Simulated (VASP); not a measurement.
# YIn (Pm-3m) in VASP: a series of runs, part 2 of 3

VASP 6.6.1.

## 3. Relaxation of cell and atoms, BLYP+D3(BJ)

This run uses another cell than the first one, of 27.65 Å³/atom, 1.093 times its volume.

Contents of INCAR:

```
  PREC = Accurate
  ENCUT = 600
  EDIFF = 1E-7
  ISMEAR = -1
  SIGMA = 0.1
  LREAL = F
  LASPH = T
  NELM = 100
  ALGO = Normal
  ISIF = 3
  LWAVE = F
  LCHARG = F
  GGA = B5
  ALDAX = 1.0
  AGGAX = 1.0
  AGGAC = 1.0
  ALDAC = 0.0
  IVDW = 12
  VDW_S6 = 1.0
  VDW_S8 = 2.6996
  VDW_A1 = 0.4298
  VDW_A2 = 4.2359
  IBRION = 2
  NSW = 80
  EDIFFG = -0.01
```

Contents of KPOINTS:

```
Automatic mesh
0
Gamma
  7 7 7
```

Contents of POSCAR:

```
YIn
1.0
    3.8100000000      0.0000000000      0.0000000000
    0.0000000000      3.8100000000      0.0000000000
    0.0000000000      0.0000000000      3.8100000000
Y In
1 1
Direct
    0.5000000000      0.5000000000      0.5000000000
    0.0000000000      0.0000000000      0.0000000000
```

Potentials or basis: VASP PAW PBE potentials, release 64 (Y_sv, In_d).

Started as:

```
$ cat potpaw_PBE.64/Y_sv/POTCAR potpaw_PBE.64/In_d/POTCAR > POTCAR
$ mpirun -np 1 vasp_std > vasp.out
```

OUTCAR:

```text
PREC = Accurate
   ENCUT = 600
   EDIFF = 1E-7
   ISMEAR = -1
   LREAL = F
   LASPH = T
   NELM = 100
   ISIF = 3
   GGA = B5
   IVDW = 12
   IBRION = 2
   NSW = 80
   EDIFFG = -0.01
 IVDW          = 12

 ion  position               nearest neighbor table
   1  0.500  0.500  0.500-   2 3.30   2 3.30   2 3.30   2 3.30   2 3.30   2 3.30   2 3.30   2 3.30

   2  0.000  0.000  0.000-   1 3.30   1 3.30   1 3.30   1 3.30   1 3.30   1 3.30   1 3.30   1 3.30

  LATTYP: Found a simple cubic cell.
 ALAT       =     3.8100000000

  Lattice vectors:

 A1 = (   3.8100000000,   0.0000000000,   0.0000000000)
 A2 = (   0.0000000000,   3.8100000000,   0.0000000000)
 A3 = (   0.0000000000,   0.0000000000,   3.8100000000)

Analysis of symmetry for initial positions (statically):
=====================================================================
 Subroutine PRICEL returns:
 Original cell was already a primitive cell.

 Routine SETGRP: Setting up the symmetry group for a
 simple cubic supercell.

 Subroutine GETGRP returns: Found 48 space group operations
 (whereof 48 operations were pure point group operations)
 out of a pool of 48 trial point group operations.

The static configuration has the point symmetry O_h .

Analysis of symmetry for dynamics (positions and initial velocities):
=====================================================================
 Subroutine PRICEL returns:
 Original cell was already a primitive cell.

 Routine SETGRP: Setting up the symmetry group for a
 simple cubic supercell.

 Subroutine GETGRP returns: Found 48 space group operations
 (whereof 48 operations were pure point group operations)
 out of a pool of 48 trial point group operations.

The dynamic configuration has the point symmetry O_h .

 Subroutine INISYM returns: Found 48 space group operations
 (whereof 48 operations are pure point group operations),
 and found     1 'primitive' translations

----------------------------------------------------------------------------------------

                                     Primitive cell

  volume of cell :      55.3063

  direct lattice vectors                    reciprocal lattice vectors
     3.810000000  0.000000000  0.000000000     0.262467192  0.000000000  0.000000000
     0.000000000  3.810000000  0.000000000     0.000000000  0.262467192  0.000000000
     0.000000000  0.000000000  3.810000000     0.000000000  0.000000000  0.262467192

  length of vectors
     3.810000000  3.810000000  3.810000000     0.262467192  0.262467192  0.262467192

  position of ions in fractional coordinates (direct lattice)
     0.500000000  0.500000000  0.500000000
     0.000000000  0.000000000  0.000000000

  ion indices of the primitive-cell ions
   primitive index   ion index
                 1           1
                 2           2

----------------------------------------------------------------------------------------

 KPOINTS: Automatic mesh

Automatic generation of k-mesh.
 Grid dimensions read from file:
 generate k-points for:    7    7    7

 Generating k-lattice:

  Cartesian coordinates                     Fractional coordinates (reciprocal lattice)
     0.037495313  0.000000000  0.000000000     0.142857143  0.000000000  0.000000000
     0.000000000  0.037495313  0.000000000     0.000000000  0.142857143  0.000000000
     0.000000000  0.000000000  0.037495313     0.000000000  0.000000000  0.142857143

  Length of vectors
     0.037495313  0.037495313  0.037495313

  Shift w.r.t. Gamma in fractional coordinates (k-lattice)
     0.000000000  0.000000000  0.000000000

 Subroutine IBZKPT returns following result:
 ===========================================

 Found     20 irreducible k-points:

 Following reciprocal coordinates:
            Coordinates               Weight
  0.000000  0.000000  0.000000      1.000000
  0.142857  0.000000  0.000000      6.000000
  0.285714  0.000000  0.000000      6.000000
  0.428571  0.000000  0.000000      6.000000
  0.142857  0.142857  0.000000     12.000000
  0.285714  0.142857  0.000000     24.000000
[... 12 lines left out ...]
  0.428571  0.428571  0.285714     24.000000
  0.428571  0.428571  0.428571      8.000000
   k-points           NKPTS =     20   k-points in BZ     NKDIM =     20   number of bands    NBANDS=     16
   number of dos      NEDOS =    301   number of ions     NIONS =      2
   total plane-waves  NPLWV =  27000
   dimension x,y,z NGX =    30 NGY =   30 NGZ =   30
   dimension x,y,z NGXF=    60 NGYF=   60 NGZF=   60
   ions per type =               1   1
   NGX,Y,Z   is equivalent  to a cutoff of  13.09, 13.09, 13.09 a.u.
   NGXF,Y,Z  is equivalent  to a cutoff of  26.18, 26.18, 26.18 a.u.
 SYSTEM =  unknown system
   PREC   = accura    normal or accurate (medium, high low for compatibility)
   ISTART =      0    job   : 0-new  1-cont  2-samecut
   ICHARG =      2    charge: 1-file 2-atom 10-const
   ISPIN  =      1    spin polarized calculation?
   LNONCOLLINEAR =      F non collinear calculations
   LSORBIT =      F    spin-orbit coupling
   LASPH  =      T    aspherical Exc in radial PAW
   ENCUT  =  600.0 eV  44.10 Ry    6.64 a.u.   7.61  7.61  7.61*2*pi/ulx,y,z
   NELM   =    100;   NELMIN=  2; NELMDL= -5     # of ELM steps
   EDIFF  = 0.1E-06   stopping-criterion for ELM
   LREAL  =      F    real-space projection
   EDIFFG = -.1E-01   stopping-criterion for IOM
   NSW    =     80    number of steps for IOM
   IBRION =      2    ionic relax: 0-MD 1-quasi-New 2-CG
   NFREE  =      1    steps in history (QN), initial steepest desc. (CG)
   ISIF   =      3    stress and relaxation
   ISYM   =      2    0-nonsym 1-usesym 2-fastsym
   POTIM  = 0.5000    time-step for ionic-motion
   TEBEG  =    0.0;   TEEND  =   0.0 temperature during run
   PSTRESS=    0.0 pullay stress
   NELECT =      24.0000    total number of electrons
   NUPDOWN=      -1.0000    fix difference up-down
   EMIN   =  10.00;   EMAX   =-10.00  energy-range for DOS
   EFERMI =   0.00;   METHOD = LEGACY
   ISMEAR =    -1;   SIGMA  =   0.10  broadening in eV -4-tet -1-fermi 0-gaus
   EFERMI_NEDOS =   21; number of points for ismear=-14 and -15
   IALGO  =     38    algorithm
   IMIX   =      4    mixing-type and parameters
     AMIX     =   0.40;   BMIX     =  1.00
     AMIX_MAG =   1.60;   BMIX_MAG =  1.00
  volume/ion in A,a.u.               =      27.65       186.61
  Fermi-wavevector in a.u.,A,eV,Ry     =   1.239425  2.342174 20.900922  1.536174
  Thomas-Fermi vector in A             =   2.373909
   LORBIT       =      0    0 simple, 1 ext, 2 COOP (PROOUT), +10 PAW based schemes
   GGA     = B5    functional components
   LHFCALC =     F    Hartree Fock is set to
   AEXX    =    0.0000 exact exchange contribution
   IVDW    =    12    specifies the selected vdW correction
   LEPSILON=     F    determine dielectric tensor
   LRPA    =     F    only Hartree local field effects (RPA)
 conjugate gradient relaxation of ions
 non-spin polarized calculation
  energy-cutoff  :      600.00
  volume of cell :       55.31
 maximum number of plane-waves:      1861
   NGX = 15   NGY = 15   NGZ = 15

--------------------------------------- Ionic step        1  -------------------------------------------

 number of electron      23.9999999 magnetization

 Free energy of the ion-electron system (eV)
  ---------------------------------------------------
  ext. energy  EPLUGINS =         0.00000000
  ---------------------------------------------------
  free energy    TOTEN  =        -8.22634718 eV

  energy without entropy =       -8.18514314  energy(sigma->0) =       -8.20574516

------------------------ aborting loop because EDIFF is reached ----------------------------------------

 Edisp (eV)   -1.75385

 E8    (eV) :    -1.3858
[... 31 lines left out ...]
--------------------------------------- Ionic step        2  -------------------------------------------

 number of electron      23.9999991 magnetization

 E-fermi :   7.1931     XC(G=0): -10.0301

 val. band max:        7.1898061705   @ k =   0.2857   0.2857   0.2857
 cond. band min:       7.3272044967   @ k =   0.4286   0.4286   0.0000
 fundamental gap:      0.1373983262
 Fermi energy:         7.1931363676

 k-point     1 :       0.0000    0.0000    0.0000
  band No.  band energies     occupation
      1     -35.6716      2.00000
      2     -15.6723      2.00000
      3     -15.6723      2.00000
      4     -15.6723      2.00000
      5      -7.4572      2.00000
      6      -7.4572      2.00000
[... 408 lines left out ...]
--------------------------------------- Ionic step        3  -------------------------------------------

 number of electron      23.9999999 magnetization

 Free energy of the ion-electron system (eV)
  ---------------------------------------------------
  ext. energy  EPLUGINS =         0.00000000
  ---------------------------------------------------
  free energy    TOTEN  =        -8.13191046 eV

  energy without entropy =       -8.09802570  energy(sigma->0) =       -8.11496808

 E-fermi :   6.9379     XC(G=0):  -9.9010

 val. band max:        6.9237861148   @ k =   0.4286   0.1429   0.0000
 cond. band min:       6.9472306214   @ k =   0.4286   0.0000   0.0000
 fundamental gap:      0.0234445066
 Fermi energy:         6.9379022197

 k-point     1 :       0.0000    0.0000    0.0000
  band No.  band energies     occupation
      1     -36.0085      2.00000
      2     -16.0079      2.00000
      3     -16.0079      2.00000
      4     -16.0079      2.00000
      5      -7.6703      2.00000
      6      -7.6703      2.00000
[... 402 lines left out ...]
  FREE ENERGIE OF THE ION-ELECTRON SYSTEM (eV)
  ---------------------------------------------------
  free  energy   TOTEN  =       -10.0511732300 eV

  energy  without entropy=      -10.0172884720  energy(sigma->0) =      -10.03423085

 reached required accuracy - stopping structural energy minimisation
```

OSZICAR:

```text
N       E                     dE             d eps       ncg     rms          rms(c)
DAV:   1     0.164654735976E+03    0.16465E+03   -0.13457E+04   640   0.192E+03
DAV:   2     0.256752009850E+01   -0.16209E+03   -0.16015E+03   688   0.402E+02
DAV:   3    -0.839298602760E+01   -0.10961E+02   -0.10899E+02  1152   0.915E+01
DAV:   4    -0.872948445060E+01   -0.33650E+00   -0.33587E+00   768   0.125E+01
[... 32 lines left out ...]
DAV:   7    -0.813191017410E+01   -0.14064E-03   -0.22496E-04   992   0.865E-02    0.127E-02
DAV:   8    -0.813191082979E+01   -0.65569E-06   -0.70517E-06   776   0.179E-02    0.582E-03
DAV:   9    -0.813191067781E+01    0.15198E-06   -0.46252E-07   824   0.473E-03    0.164E-03
DAV:  10    -0.813191049442E+01    0.18339E-06   -0.45256E-08   448   0.159E-03    0.663E-04
DAV:  11    -0.813191046218E+01    0.32237E-07   -0.10944E-08   344   0.839E-04
   3 F= -.10051173E+02 E0= -.10034231E+02  d E =-.709756E-01
```

CONTCAR:

```text
YIn
   1.00000000000000
     3.7007831555937512   -0.0000000000000000   -0.0000000000000000
    -0.0000000000000000    3.7007831555937512   -0.0000000000000000
     0.0000000000000000    0.0000000000000000    3.7007831555937512
  Y               In
     1     1
Direct
     0.5000000000000000    0.5000000000000000    0.5000000000000000
     0.0000000000000000    0.0000000000000000    0.0000000000000000

  0.00000000E+00  0.00000000E+00  0.00000000E+00
  0.00000000E+00  0.00000000E+00  0.00000000E+00
```

It took 3.6 min on 1 thread of AMD EPYC 7R13, shared host; peak memory 0.18 GiB.

What came out:

| Quantity | Value |
| --- | --- |
| Free energy | -10.0512 eV |
| Relaxed volume | 25.34 Å³/atom |
| Relaxed cell | a = 3.701 Å, b = 3.701 Å, c = 3.701 Å, α = 90.00°, β = 90.00°, γ = 90.00° |
| Space group after relaxing (to 0.05 Å) | Pm-3m (No. 221) |
| Energy gained by relaxing | 35.5 meV/atom |
| Ionic steps | 3 |
| Pressure after relaxing | 0.0 GPa |
| Band gap on the k mesh | none (metal or under the smearing width) |
| Dispersion energy per atom | -0.960 eV |

The path:
```csv
step,energy change (eV),largest force (eV/Å),pressure (GPa),volume (Å³)
1,0.0000,0.0000,-4.56,55.31
2,-0.0623,0.0000,1.95,49.24
3,-0.0710,0.0000,0.00,50.69
```

Final structure:
```cif
data_structure
_symmetry_space_group_name_H-M 'P 1'
_symmetry_Int_Tables_number 1
_cell_length_a 3.7008
_cell_length_b 3.7008
_cell_length_c 3.7008
_cell_angle_alpha 90.000
_cell_angle_beta 90.000
_cell_angle_gamma 90.000
_cell_volume 50.69
loop_
_atom_site_label
_atom_site_type_symbol
_atom_site_fract_x
_atom_site_fract_y
_atom_site_fract_z
_atom_site_occupancy
Y1 Y 0.50000 0.50000 0.50000 1
In1 In 0.00000 0.00000 0.00000 1
```

Levels at points of the mesh, in eV from the Fermi level:
```tsv
k point	band 9	band 10	band 11	band 12	band 13	band 14	band 15	band 16
(0.00, 0.00, 0.00)	-14.50	-8.27	-0.38	-0.38	3.05	3.05	3.05	3.44
```

Caveat: the PAW data sets were made with another functional, which shifts forces and pressure a little; pairwise dispersion overbinds metals, which lowers pressure and volume.

## 4. Relaxation of cell and atoms, LDA

This run uses another cell than the first one, of 27.65 Å³/atom, 1.093 times its volume.

Contents of INCAR:

```
PREC     = Accurate       # precision mode
ENCUT    = 600            # plane-wave cutoff, eV
EDIFF    = 1E-7           # SCF threshold, eV
ISMEAR   = -1             # smearing method
SIGMA    = 0.1            # smearing width, eV
LREAL    = False          # projectors in reciprocal space
LASPH    = True           # aspherical terms in the spheres
NELM     = 100            # most SCF steps
ALGO     = Normal         # electronic algorithm
ISIF     = 3              # what is computed and relaxed
LWAVE    = False          # write WAVECAR
LCHARG   = False          # write CHGCAR
GGA      = CA             # functional
IBRION   = 2              # ionic algorithm
NSW      = 80             # ionic steps
EDIFFG   = -0.01          # ionic threshold
```

Contents of KPOINTS:

```
regular mesh
0
Gamma
  7 7 7
```

POSCAR is that of step 3.

Potentials or basis: VASP PAW LDA potentials, release 64 (Y_sv, In_d).

Started as:

```
$ cat potpaw_LDA.64/Y_sv/POTCAR potpaw_LDA.64/In_d/POTCAR > POTCAR
$ mpirun -np 1 vasp_std > vasp.out
```

It took 98 s on 1 thread of AMD EPYC 7R13, shared host; peak memory 0.15 GiB.

Results (log left out):

- Free energy: -11.3626 eV
- Relaxed volume: 24.59 Å³/atom
- Relaxed cell: a = 3.664 Å, b = 3.664 Å, c = 3.664 Å, α = 90.00°, β = 90.00°, γ = 90.00°
- Space group after relaxing (to 0.05 Å): Pm-3m (No. 221)
- Energy gained by relaxing: 67.6 meV/atom
- Ionic steps: 3
- Pressure after relaxing: 0.0 GPa
- Band gap on the k mesh: none (metal or under the smearing width)

Step by step:
| step | energy change (eV) | largest force (eV/Å) | pressure (GPa) | volume (Å³) |
| --- | --- | --- | --- | --- |
| 1 | 0.0000 | 0.0000 | -6.39 | 55.31 |
| 2 | -0.1111 | 0.0000 | 3.57 | 46.94 |
| 3 | -0.1352 | 0.0000 | 0.01 | 49.18 |

Final structure:
```
CELL_PARAMETERS angstrom
3.66377 0.00000 0.00000
0.00000 3.66377 0.00000
0.00000 0.00000 3.66377
ATOMIC_POSITIONS crystal
Y 0.50000 0.50000 0.50000
In 0.00000 0.00000 0.00000
```

Levels at points of the mesh, in eV from the Fermi level:
| k point | band 8 | band 9 | band 10 | band 11 | band 12 | band 13 | band 14 | band 15 | band 16 |
| --- | --- | --- | --- | --- | --- | --- | --- | --- | --- |
| (0.00, 0.00, 0.00) | -14.38 | -14.38 | -8.41 | -0.41 | -0.41 | 3.16 | 3.16 | 3.16 | 3.69 |

Caveat: the volume moved by -11 % from the deposited cell, more than functionals usually miss.

[end of part 2 of 3]
